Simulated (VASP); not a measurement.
**Input and output of a VASP r²SCAN single-point calculation on LiBH4 (strained database structure)**

INCAR

```
LWAVE = .FALSE.
PREC = Accurate
ISMEAR = 0
LASPH = .TRUE.
NBANDS = 14
SIGMA = 0.01
IBRION = -1
LCHARG = .FALSE.
NSW = 0
NELM = 120
EDIFF = 1E-7
ALGO = Normal
LREAL = .FALSE.
METAGGA = R2SCAN
ISIF = 2
ENCUT = 520
```

KPOINTS

```
KPOINTS created by Atomic Simulation Environment
0
Gamma
8 8 8
0 0 0
```

KPOINTS_OPT

```
special points
6
Reciprocal
0.0000000000 0.0000000000 0.0000000000 1
-0.5000000000 -0.5000000000 0.0000000000 1
-0.3750000000 -0.3750000000 0.2500000000 1
-0.3750000000 0.0000000000 0.3750000000 1
0.0000000000 0.0000000000 0.5000000000 1
-0.5000000000 -0.2500000000 0.2500000000 1
```

POSCAR

```
Li B  H
 1.0000000000000000
     0.0000000000000000    2.8433870066000000    2.8433870066000000
     2.9636622769000001    0.0000000000000000    2.8433870066000000
     2.9636622769000001    2.8433870066000000    0.0000000000000000
 Li  B   H
   1   1   4
Cartesian
  0.0000000000000001  0.0000000000000001  0.0000000000000001
  2.9636622768999996  2.8433870066000004  2.8433870066000004
  2.2590361905066043  2.1448025166560862  2.1448025166560862
  2.2590361905066043  3.5419714965439146  3.5419714965439146
  3.6682883632933958  3.5419714965439137  2.1448025166560858
  3.6682883632933967  2.1448025166560862  3.5419714965439146
```

VASP ran with the recommended PBE PAW datasets (10 valence electrons in the cell).

Command

```
mpirun -np 1 vasp_std
```

From OUTCAR

```
k-points           NKPTS =     59   k-points in BZ     NKDIM =     59   number of bands    NBANDS=     14

   NELECT =      10.0000    total number of electrons

   dimension x,y,z NGX =    30 NGY =   32 NGZ =   32
   dimension x,y,z NGXF=    60 NGYF=   64 NGZF=   64

  energy-cutoff  :      520.00
  volume of cell :       47.92
      direct lattice vectors                 reciprocal lattice vectors
     0.000000000  2.843387007  2.843387007    -0.168710181  0.175846622  0.175846622
     2.963662277  0.000000000  2.843387007     0.168710181 -0.175846622  0.175846622
     2.963662277  2.843387007  0.000000000     0.168710181  0.175846622 -0.175846622

 k-points in reciprocal lattice and weights: KPOINTS created by Atomic Simulation Env
   0.00000000  0.00000000  0.00000000       0.002
   0.12500000  0.00000000  0.00000000       0.016
   0.25000000  0.00000000  0.00000000       0.016
   0.37500000  0.00000000  0.00000000       0.016
   0.50000000  0.00000000  0.00000000       0.008
   0.12500000  0.12500000  0.00000000       0.008
   0.25000000  0.12500000  0.00000000       0.031
   0.37500000  0.12500000  0.00000000       0.031
   ...

 E-fermi :  -2.4404

 k-point     1 :       0.0000    0.0000    0.0000
  band No.  band energies     occupation
      1     -48.3058      2.00000
      2     -10.6181      2.00000
      3      -2.7425      2.00000
      4      -2.6230      2.00000
      5      -2.6230      2.00000
      6       5.3926      0.00000
      7       6.8511      0.00000
      8       7.0589      0.00000
      9       7.0590      0.00000
     10       9.0750      0.00000
     11      10.4403      0.00000
     12      11.1171      0.00000
     13      11.1189      0.00000
     14      12.0109      0.00000

 k-point     2 :       0.1250    0.0000    0.0000
  band No.  band energies     occupation
      1     -48.3058      2.00000
      2     -10.4909      2.00000
      3      -3.1224      2.00000
      4      -2.7484      2.00000
      5      -2.6594      2.00000
      6       5.5724      0.00000
      7       6.4597      0.00000
      8       7.0277      0.00000
      9       7.2008      0.00000
     10       9.7128      0.00000
     11       9.9889      0.00000
     12      10.2833      0.00000
     13      11.6402      0.00000
     14      13.4519      0.00000

 k-point     3 :       0.2500    0.0000    0.0000
  band No.  band energies     occupation
      1     -48.3056      2.00000
      2     -10.1381      2.00000
      3      -4.1363      2.00000
      4      -2.8818      2.00000
      5      -2.7429      2.00000
      6       4.9134      0.00000
      7       6.9332      0.00000
      8       7.2495      0.00000
      9       7.2656      0.00000
     10       9.9325      0.00000
     11      10.0277      0.00000
     12      10.3608      0.00000
     13      13.8406      0.00000
     14      15.6719      0.00000

 k-point     4 :       0.3750    0.0000    0.0000
  band No.  band energies     occupation
      1     -48.3055      2.00000
      2      -9.6836      2.00000
      3      -5.1525      2.00000
      4      -3.0017      2.00000
      5      -2.8210      2.00000
      6       4.3093      0.00000
      7       6.5884      0.00000
      8       6.9401      0.00000
      9       8.5544      0.00000
     10      10.6170      0.00000
     11      11.0258      0.00000
     12      11.2619      0.00000
     13      14.7054      0.00000
     14      16.1618      0.00000

 k-point     5 :       0.5000    0.0000    0.0000
  band No.  band energies     occupation
      1     -48.3054      2.00000
      2      -9.4415      2.00000
      3      -5.6054      2.00000
      4      -3.0490      2.00000
      5      -2.8519      2.00000
      6       4.1017      0.00000
      7       6.4247      0.00000
      8       6.7738      0.00000
      9       9.2577      0.00000
     10      10.8337      0.00000
     11      12.0229      0.00000
     12      12.4179      0.00000
     13      13.8134      0.00000
     14      14.8140      0.00000

 k-point     6 :       0.1250    0.1250    0.0000
  band No.  band energies     occupation
      1     -48.3058      2.00000
      2     -10.4433      2.00000
      3      -3.0539      2.00000
      4      -2.9085      2.00000
      5      -2.7687      2.00000
      6       5.8264      0.00000
      7       6.1175      0.00000
      8       7.0635      0.00000
      9       7.2805      0.00000
     10       8.7797      0.00000
     11      10.8925      0.00000
     12      11.1683      0.00000
     13      11.7082      0.00000
     14      12.4569      0.00000

 k-point     7 :       0.2500    0.1250    0.0000
  band No.  band energies     occupation
      1     -48.3056      2.00000
      2     -10.1571      2.00000
      3      -3.8688      2.00000
      4      -3.0227      2.00000
      5      -2.8700      2.00000
      6       5.3311      0.00000
      7       6.4222      0.00000
      8       7.2480      0.00000
      9       7.4447      0.00000
     10       8.4803      0.00000
     11      11.2008      0.00000
     12      11.4657      0.00000
     13      13.3403      0.00000
     14      14.1550      0.00000

 k-point     8 :       0.3750    0.1250    0.0000
  band No.  band energies     occupation
      1     -48.3055      2.00000
      2      -9.7175      2.00000
      3      -4.8867      2.00000
      4      -3.1420      2.00000
      5      -2.9939      2.00000
      6       4.7422      0.00000
      7       6.6649      0.00000
      8       7.1420      0.00000
      9       7.6141      0.00000
     10       9.6506      0.00000
     11      11.6912      0.00000
     12      12.0880      0.00000
     13      14.7543      0.00000
     14      15.5588      0.00000

 k-point     9 :       0.5000    0.1250    0.0000
  band No.  band energies     occupation
      1     -48.3054      2.00000
      2      -9.3695      2.00000
      3      -5.5452      2.00000
      4      -3.2295      2.00000
      5      -3.0574      2.00000
      6       4.4762      0.00000
      7       6.4609      0.00000
      8       6.9126      0.00000
      9       8.6581      0.00000
     10      10.6092      0.00000
     11      12.2256      0.00000
     12      12.4374      0.00000
     13      13.5717      0.00000
     14      15.1442      0.00000

 k-point    10 :      -0.3750    0.1250   -0.0000
  band No.  band energies     occupation
      1     -48.3054      2.00000
      2      -9.4644      2.00000
      3      -5.3801      2.00000
      4      -3.2654      2.00000
      5      -2.9883      2.00000
      6       4.5833      0.00000
      7       6.4635      0.00000
      8       6.9316      0.00000
      9       8.6399      0.00000
     10      10.6053      0.00000
     11      11.1035      0.00000
     12      12.7531      0.00000
     13      13.4180      0.00000
     14      16.0517      0.00000

 k-point    11 :      -0.2500    0.1250   -0.0000
  band No.  band energies     occupation
      1     -48.3055      2.00000
      2      -9.8902      2.00000
      3      -4.5439      2.00000
      4      -3.1816      2.00000
      5      -2.8510      2.00000
      6       5.0680      0.00000
      7       6.3986      0.00000
      8       7.2210      0.00000
      9       7.8554      0.00000
     10       9.1643      0.00000
     11      10.6488      0.00000
     12      12.2206      0.00000
     13      14.5671      0.00000
     14      15.3085      0.00000

 k-point    12 :      -0.1250    0.1250    0.0000
  band No.  band energies     occupation
      1     -48.3057      2.00000
      2     -10.2895      2.00000
      3      -3.6260      2.00000
      4      -2.9480      2.00000
      5      -2.7348      2.00000
      6       5.7628      0.00000
      7       5.9774      0.00000
      8       7.2580      0.00000
      9       7.4858      0.00000
     10       8.8945      0.00000
     11       9.9976      0.00000
     12      11.4830      0.00000
     13      12.6988      0.00000
     14      14.3343      0.00000

 k-point    13 :       0.2500    0.2500    0.0000
  band No.  band energies     occupation
      1     -48.3055      2.00000
      2      -9.9415      2.00000
      3      -4.1158      2.00000
      4      -3.2801      2.00000
      5      -3.0915      2.00000
      6       4.9863      0.00000
      7       6.5374      0.00000
      8       7.4882      0.00000
      9       7.6260      0.00000
     10       8.0814      0.00000
     11      12.8196      0.00000
     12      13.2082      0.00000
     13      13.3065      0.00000
     14      13.5573      0.00000

 ...

  Total       -0.3244820     -0.2659985     -0.2659985      0.0000000      0.0000000      0.0000000
  in kB      -10.8485206     -8.8932204     -8.8932204      0.0000000      0.0000000      0.0000000
  external PRESSURE =      -9.5449871 kB  Pullay stress =       0.0000000 kB

 POSITION                                       TOTAL-FORCE (eV/Angst)
 -----------------------------------------------------------------------------------
      0.00000      0.00000      0.00000        -0.000000     -0.000000     -0.000000
      2.96366      2.84339      2.84339        -0.000000     -0.000000     -0.000000
      2.25904      2.14480      2.14480         0.004970      0.003470      0.003470
      2.25904      3.54197      3.54197         0.004970     -0.003470     -0.003470
      3.66829      3.54197      2.14480        -0.004970     -0.003470      0.003470
      3.66829      2.14480      3.54197        -0.004970      0.003470     -0.003470
 -----------------------------------------------------------------------------------
    total drift:                                0.000091     -0.000063     -0.000063

  FREE ENERGIE OF THE ION-ELECTRON SYSTEM (eV)
  ---------------------------------------------------
  free  energy   TOTEN  =       -25.4073978983 eV

  energy  without entropy=      -25.4073978983  energy(sigma->0) =      -25.40739790
```

| Property | Result |
| --- | --- |
| gap between bands v and c | 6.72 eV |
| least direct gap | 6.95 eV |
| pressure | -1.0 GPa |

Band v is the last that the valence electrons fill when counted band by band, and c is the next.

The run took about 1.8 min on one core of a shared host (Intel Xeon Platinum 8488C) and held 0.2 GiB at most.
